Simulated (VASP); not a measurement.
A run of VASP 6.6.1:

INCAR

```
SYSTEM = Ta2Te7
ALGO     = Fast           ! electronic algorithm
EDIFF    = 1E-6           ! SCF threshold, eV
ENCUT    = 520            ! plane-wave cutoff, eV
GGA      = PE             ! functional
ISIF     = 2              ! what is computed and relaxed
ISMEAR   = -1             ! smearing method
LASPH    = .True.         ! aspherical terms in the spheres
LCHARG   = .False.        ! write CHGCAR
LREAL    = .False.        ! projectors in reciprocal space
LWAVE    = .False.        ! write WAVECAR
NBANDS   = 42             ! bands
NELM     = 100            ! most SCF steps
PREC     = Accurate       ! precision mode
SIGMA    = 0.05           ! smearing width, eV
```

The input KPOINTS:

```
k-points
0
Gamma
  2 2 2
  0 0 0
```

POSCAR

```
Ta2Te7
1.0
    6.5341120000      0.0000000000      0.0000000000
    0.0000000000      6.5341120000      0.0000000000
    0.0000000000      0.0000000000      6.8300220000
Ta Te
2 7
Direct
   -0.0104242168     -0.0119208241      0.2520321311
   -0.0104363072     -0.0119093459      0.7350258901
   -0.0291516276      0.5803460363     -0.0064702573
    0.7050702529      0.1495733468     -0.0064835809
    0.3007637457      0.8705472144     -0.0064674755
    0.8413176879      0.3166482301      0.4935118803
    0.3099097475      0.1613653087      0.4935361848
    0.1460487668      0.6813952684      0.4935357456
    0.6656174550      0.8394381670      0.4935196402
```

Potentials or basis: VASP PAW PBE potentials, release 64 (Ta_pv, Te).

Command:

```console
$ cat potpaw_PBE.64/Ta_pv/POTCAR potpaw_PBE.64/Te/POTCAR > POTCAR
$ mpirun -np 1 vasp_std > vasp.out
```

Hardware: 1 thread of AMD EPYC 7R43 64-Core Processor (Zen 3) (shared host).

Problem. Estimate the wall time of this run.

Solution. Wall time 2.6 min on 1 thread of AMD EPYC 7R43 64-Core Processor (Zen 3), with other jobs on the host, peak memory 0.34 GiB. Counts: scf iterations 16, k points 8.
